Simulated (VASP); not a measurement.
# YbSnHg (P6_3mc) in VASP: single point with r2SCAN

Aim: the single point of YbSnHg with r2SCAN.

Everything below comes from runs of VASP 6.6.1. Logs are shortened: lines on timing, memory, paths and dates and some standing lists are left out, and cuts for length are marked.

### 1 The cell of the first run

Symmetry: P6_3mc, No. 186, hexagonal system. The conventional cell has a = 4.889 Å, b = 4.889 Å, c = 7.732 Å, α = 90.00°, β = 90.00°, γ = 120.00°. Within 3.9 Å of Hg (site symmetry 3m) lie 4 Sn at 2.92 to 3.10 Å and 6 Yb at 3.18 to 3.71 Å. Within 3.9 Å of Sn (site symmetry 3m) lie 4 Hg at 2.92 to 3.10 Å and 6 Yb at 3.27 to 3.59 Å. Yb (site symmetry 3m) has 6 Hg at 3.18 to 3.71 Å and 6 Sn at 3.27 to 3.59 Å and 2 Yb at 3.87 Å within 4.2 Å.

### 2 Single point, r2SCAN

POSCAR

```
YbSnHg
1.0
    4.8889445800      0.0000000000      0.0000000000
   -2.4444722900      4.2339502100      0.0000000000
    0.0000000000      0.0000000000      7.7321628700
Hg Sn Yb
2 2 2
Direct
    0.6666666667      0.3333333333      0.9397440000
    0.3333333333      0.6666666667      0.4397440000
    0.6666666667      0.3333333333      0.5389050000
    0.3333333333      0.6666666667      0.0389050000
    0.0000000000      0.0000000000      0.7513520000
    0.0000000000      0.0000000000      0.2513520000
```

INCAR.step1

```
PREC = Accurate ; ENCUT = 520
ISMEAR = 0 ; SIGMA = 0.1
LREAL = F ; LASPH = T
NELM = 100 ; NBANDS = 59
GGA = PE ; ALGO = Normal
EDIFF = 1E-4 ; LWAVE = T
LCHARG = F
```

INCAR.step2

```
PREC = Accurate ; ENCUT = 520
EDIFF = 1E-6 ; ISMEAR = 0
SIGMA = 0.1 ; LREAL = F
LASPH = T ; NELM = 100
ALGO = Normal ; ISIF = 2
LWAVE = F ; LCHARG = T
METAGGA = R2SCAN ; LMIXTAU = T
LELF = T ; LVHAR = T
NBANDS = 59 ; ISTART = 1
```

KPOINTS

```
regular mesh
0
Gamma
  6 6 4
```

Potentials or basis: VASP PAW PBE potentials, release 64 (Hg, Sn_d, Yb).

Run with:

```
$ cat potpaw_PBE.64/Hg/POTCAR potpaw_PBE.64/Sn_d/POTCAR potpaw_PBE.64/Yb/POTCAR > POTCAR
$ cp INCAR.step1 INCAR
$ mpirun -np 1 vasp_std > vasp.out
$ cp INCAR.step2 INCAR
$ mpirun -np 1 vasp_std > vasp.out
```

OUTCAR:

```text
PREC = Accurate
   ENCUT = 520
   EDIFF = 1E-6
   ISMEAR = 0
   LREAL = F
   LASPH = T
   NELM = 100
   ISIF = 2
   METAGGA = R2SCAN
   ISTART = 1

 ion  position               nearest neighbor table
   1  0.667  0.333  0.940-   4 2.92   4 2.92   4 2.92   3 3.10   5 3.18   5 3.18   5 3.18   6 3.71
                             6 3.71   6 3.71
   2  0.333  0.667  0.440-   3 2.92   3 2.92   3 2.92   4 3.10   6 3.18   6 3.18   6 3.18   5 3.71
                             5 3.71   5 3.71
   3  0.667  0.333  0.539-   2 2.92   2 2.92   2 2.92   1 3.10   5 3.27   5 3.27   5 3.27   6 3.59
                             6 3.59   6 3.59
   4  0.333  0.667  0.039-   1 2.92   1 2.92   1 2.92   2 3.10   6 3.27   6 3.27   6 3.27   5 3.59
                             5 3.59   5 3.59
   5  0.000  0.000  0.751-   1 3.18   1 3.18   1 3.18   3 3.27   3 3.27   3 3.27   4 3.59   4 3.59
                             4 3.59   2 3.71   2 3.71   2 3.71
   6  0.000  0.000  0.251-   2 3.18   2 3.18   2 3.18   4 3.27   4 3.27   4 3.27   3 3.59   3 3.59
                             3 3.59   1 3.71   1 3.71   1 3.71

  LATTYP: Found a hexagonal cell.
 ALAT       =     4.8889445800
 C/A-ratio  =     1.5815607527

  Lattice vectors:

 A1 = (   4.8889445800,   0.0000000000,   0.0000000000)
 A2 = (  -2.4444722900,   4.2339502100,   0.0000000000)
 A3 = (   0.0000000000,   0.0000000000,   7.7321628700)

Analysis of symmetry for initial positions (statically):
=====================================================================
 Subroutine PRICEL returns:
 Original cell was already a primitive cell.

 Routine SETGRP: Setting up the symmetry group for a
 hexagonal supercell.

 Subroutine GETGRP returns: Found 12 space group operations
 (whereof  6 operations were pure point group operations)
 out of a pool of 24 trial point group operations.

The static configuration has the point symmetry C_3v.
 The point group associated with its full space group is C_6v.

Analysis of symmetry for dynamics (positions and initial velocities):
=====================================================================
 Subroutine PRICEL returns:
 Original cell was already a primitive cell.

 Routine SETGRP: Setting up the symmetry group for a
 hexagonal supercell.

 Subroutine GETGRP returns: Found 12 space group operations
 (whereof  6 operations were pure point group operations)
 out of a pool of 24 trial point group operations.

The dynamic configuration has the point symmetry C_3v.
 The point group associated with its full space group is C_6v.

 Subroutine INISYM returns: Found 12 space group operations
 (whereof  6 operations are pure point group operations),
 and found     1 'primitive' translations

----------------------------------------------------------------------------------------

                                     Primitive cell

  volume of cell :     160.0523

  direct lattice vectors                    reciprocal lattice vectors
     4.888944580  0.000000000  0.000000000     0.204543125  0.118093028  0.000000000
    -2.444472290  4.233950210  0.000000000     0.000000000  0.236186056  0.000000000
     0.000000000  0.000000000  7.732162870     0.000000000  0.000000000  0.129329919

  length of vectors
     4.888944580  4.888944585  7.732162870     0.236186056  0.236186056  0.129329919

  position of ions in fractional coordinates (direct lattice)
     0.666666667  0.333333333  0.939744000
     0.333333333  0.666666667  0.439744000
     0.666666667  0.333333333  0.538905000
     0.333333333  0.666666667  0.038905000
     0.000000000  0.000000000  0.751352000
     0.000000000  0.000000000  0.251352000

  ion indices of the primitive-cell ions
   primitive index   ion index
                 1           1
                 2           2
                 3           3
                 4           4
                 5           5
                 6           6

----------------------------------------------------------------------------------------

 KPOINTS: regular mesh

Automatic generation of k-mesh.
 Grid dimensions read from file:
 generate k-points for:    6    6    4

 Generating k-lattice:

  Cartesian coordinates                     Fractional coordinates (reciprocal lattice)
     0.034090521  0.019682171  0.000000000     0.166666667  0.000000000  0.000000000
     0.000000000  0.039364343  0.000000000     0.000000000  0.166666667  0.000000000
     0.000000000  0.000000000  0.032332480     0.000000000  0.000000000  0.250000000

  Length of vectors
     0.039364343  0.039364343  0.032332480

  Shift w.r.t. Gamma in fractional coordinates (k-lattice)
     0.000000000  0.000000000  0.000000000

 Subroutine IBZKPT returns following result:
 ===========================================

 Found     21 irreducible k-points:

 Following reciprocal coordinates:
            Coordinates               Weight
  0.000000  0.000000  0.000000      1.000000
  0.166667 -0.000000  0.000000      6.000000
  0.333333  0.000000  0.000000      6.000000
  0.500000  0.000000  0.000000      3.000000
  0.166667  0.166667  0.000000      6.000000
  0.333333  0.166667  0.000000     12.000000
[... 13 lines left out ...]
  0.333333  0.166667  0.500000     12.000000
  0.333333  0.333333  0.500000      2.000000
   k-points           NKPTS =     21   k-points in BZ     NKDIM =     21   number of bands    NBANDS=     59
   number of dos      NEDOS =    301   number of ions     NIONS =      6
   total plane-waves  NPLWV =  77760
   dimension x,y,z NGX =    36 NGY =   36 NGZ =   60
   dimension x,y,z NGXF=    72 NGYF=   72 NGZF=  120
   ions per type =               2   2   2
   NGX,Y,Z   is equivalent  to a cutoff of  12.24, 12.24, 12.90 a.u.
   NGXF,Y,Z  is equivalent  to a cutoff of  24.48, 24.48, 25.80 a.u.
 SYSTEM =  unknown system
   PREC   = accura    normal or accurate (medium, high low for compatibility)
   ISTART =      1    job   : 0-new  1-cont  2-samecut
   ICHARG =      0    charge: 1-file 2-atom 10-const
   ISPIN  =      1    spin polarized calculation?
   LNONCOLLINEAR =      F non collinear calculations
   LSORBIT =      F    spin-orbit coupling
   LASPH  =      T    aspherical Exc in radial PAW
   ENCUT  =  520.0 eV  38.22 Ry    6.18 a.u.   9.09  9.09 14.38*2*pi/ulx,y,z
   NELM   =    100;   NELMIN=  2; NELMDL=  0     # of ELM steps
   EDIFF  = 0.1E-05   stopping-criterion for ELM
   LREAL  =      F    real-space projection
   EDIFFG = 0.1E-04   stopping-criterion for IOM
   NSW    =      0    number of steps for IOM
   IBRION =     -1    ionic relax: 0-MD 1-quasi-New 2-CG
   NFREE  =      0    steps in history (QN), initial steepest desc. (CG)
   ISIF   =      2    stress and relaxation
   ISYM   =      2    0-nonsym 1-usesym 2-fastsym
   POTIM  = 0.5000    time-step for ionic-motion
   TEBEG  =    0.0;   TEEND  =   0.0 temperature during run
   PSTRESS=    0.0 pullay stress
   NELECT =     100.0000    total number of electrons
   NUPDOWN=      -1.0000    fix difference up-down
   EMIN   =  10.00;   EMAX   =-10.00  energy-range for DOS
   EFERMI =   0.00;   METHOD = LEGACY
   ISMEAR =     0;   SIGMA  =   0.10  broadening in eV -4-tet -1-fermi 0-gaus
   EFERMI_NEDOS =   21; number of points for ismear=-14 and -15
   IALGO  =     38    algorithm
   IMIX   =      4    mixing-type and parameters
     AMIX     =   0.40;   BMIX     =  1.00
     AMIX_MAG =   1.60;   BMIX_MAG =  1.00
  volume/ion in A,a.u.               =      26.68       180.01
  Fermi-wavevector in a.u.,A,eV,Ry     =   1.399547  2.644761 26.650171  1.958732
  Thomas-Fermi vector in A             =   2.522596
   LORBIT       =      0    0 simple, 1 ext, 2 COOP (PROOUT), +10 PAW based schemes
   METAGGA = R2SCAN    functional components
   LHFCALC =     F    Hartree Fock is set to
   AEXX    =    0.0000 exact exchange contribution
   IVDW    =     0    specifies the selected vdW correction
   LEPSILON=     F    determine dielectric tensor
   LRPA    =     F    only Hartree local field effects (RPA)
 non-spin polarized calculation
 Gauss-broadening in eV      SIGMA  =   0.10
  energy-cutoff  :      520.00
  volume of cell :      160.05
 maximum number of plane-waves:      4353
   NGX = 19   NGY = 19   NGZ = 29

 number of electron      99.9999994 magnetization

 Free energy of the ion-electron system (eV)
  ---------------------------------------------------
  ext. energy  EPLUGINS =         0.00000000
  ---------------------------------------------------
  free energy    TOTEN  =      -222.70218800 eV

  energy without entropy =     -222.68901474  energy(sigma->0) =     -222.69560137

 E-fermi :   4.6507     XC(G=0): -11.2020

 val. band max:        4.6282660629   @ k =   0.0000   0.0000   0.0000
 cond. band min:       4.6621514152   @ k =   0.5000   0.0000   0.2500
 fundamental gap:      0.0338853523
 Fermi energy:         4.6506533878

 k-point     1 :       0.0000    0.0000    0.0000
  band No.  band energies     occupation
      1     -48.7715      2.00000
      2     -48.7684      2.00000
      3     -20.6256      2.00000
      4     -20.5541      2.00000
      5     -20.5539      2.00000
      6     -20.5407      2.00000
[... 51 lines left out ...]
     58       8.2799      0.00000
     59       8.2800      0.00000

 k-point     2 :       0.1667   -0.0000    0.0000
  band No.  band energies     occupation
      1     -48.7714      2.00000
      2     -48.7683      2.00000
      3     -20.6246      2.00000
      4     -20.5578      2.00000
      5     -20.5545      2.00000
      6     -20.5435      2.00000
[... 51 lines left out ...]
     58       8.1456      0.00000
     59       8.2685      0.00000

 k-point     3 :       0.3333    0.0000    0.0000
  band No.  band energies     occupation
      1     -48.7714      2.00000
      2     -48.7683      2.00000
      3     -20.6226      2.00000
      4     -20.5652      2.00000
      5     -20.5555      2.00000
      6     -20.5492      2.00000
[... 1052 lines left out ...]
      5     -20.5587      2.00000
      6     -20.5587      2.00000
[... 51 lines left out ...]
     58       8.1756      0.00000
     59       9.2320      0.00000

 k-point    21 :       0.3333    0.3333    0.5000
  band No.  band energies     occupation
      1     -48.7698      2.00000
      2     -48.7698      2.00000
      3     -20.5628      2.00000
      4     -20.5628      2.00000
      5     -20.5573      2.00000
      6     -20.5573      2.00000
[... 51 lines left out ...]
     58       8.6592      0.00000
     59       9.2873      0.00000

------------------------ aborting loop because EDIFF is reached ----------------------------------------

  FORCE on cell =-STRESS in cart. coord.  units (eV):
  Direction    XX          YY          ZZ          XY          YZ          ZX
  --------------------------------------------------------------------------------------
  -------------------------------------------------------------------------------------
  Total       -2.1288510     -2.1288510     -1.5241017      0.0000000      0.0000000      0.0000000
  in kB      -21.3105177    -21.3105178    -15.2567725      0.0000000      0.0000000      0.0000000
  external PRESSURE =     -19.2926027 kB  Pullay stress =       0.0000000 kB

 VOLUME and BASIS-vectors are now :
 -----------------------------------------------------------------------------
  energy-cutoff  :      520.00
  volume of cell :      160.05
      direct lattice vectors                 reciprocal lattice vectors
     4.888944580  0.000000000  0.000000000     0.204543125  0.118093028  0.000000000
    -2.444472290  4.233950210  0.000000000     0.000000000  0.236186056  0.000000000
     0.000000000  0.000000000  7.732162870     0.000000000  0.000000000  0.129329919

 POSITION                                       TOTAL-FORCE (eV/Angst)
 -----------------------------------------------------------------------------------
      2.44447      1.41132      7.26625        -0.000000      0.000000     -0.049834
     -0.00000      2.82263      3.40017        -0.000000     -0.000000     -0.049834
      2.44447      1.41132      4.16690        -0.000000      0.000000     -0.051776
     -0.00000      2.82263      0.30082        -0.000000      0.000000     -0.051776
      0.00000      0.00000      5.80958         0.000000     -0.000000      0.101610
      0.00000      0.00000      1.94349         0.000000      0.000000      0.101610
 -----------------------------------------------------------------------------------
    total drift:                                0.000000      0.000000     -0.004405

  FREE ENERGIE OF THE ION-ELECTRON SYSTEM (eV)
  ---------------------------------------------------
  free  energy   TOTEN  =      -222.7021880046 eV

  energy  without entropy=     -222.6890147375  energy(sigma->0) =     -222.69560137
```

Run time: 67 min. Hardware: 1 thread of AMD EPYC 7R13 (Zen 3), shared host; peak memory 0.41 GiB.

Results:

```yaml
Free_energy: -222.7022 eV
Pressure: -1.9 GPa
Largest_force: 0.102 eV/Å
Band_gap_on_the_k_mesh: zero (bands 50 and 51 overlap by 0.65 eV)
```

Forces on the atoms (eV/Å):
```
Hg   0.000  0.000 -0.050
Hg   0.000  0.000 -0.050
Sn   0.000  0.000 -0.052
Sn   0.000  0.000 -0.052
Yb   0.000  0.000  0.102
Yb   0.000  0.000  0.102
```

Stress tensor (GPa, compression positive):
```
-2.13  0.00  0.00
 0.00 -2.13  0.00
 0.00  0.00 -1.53
```

Caveat: the PAW data sets were made with another functional, which shifts forces and pressure a little; spin-orbit coupling is left out, which moves the levels of the heavy elements. Spin polarisation is off, so any magnetic state and its effect on volume and gap are missing.

The gap in the log of VASP goes by the Fermi energy; the results here count the filled bands.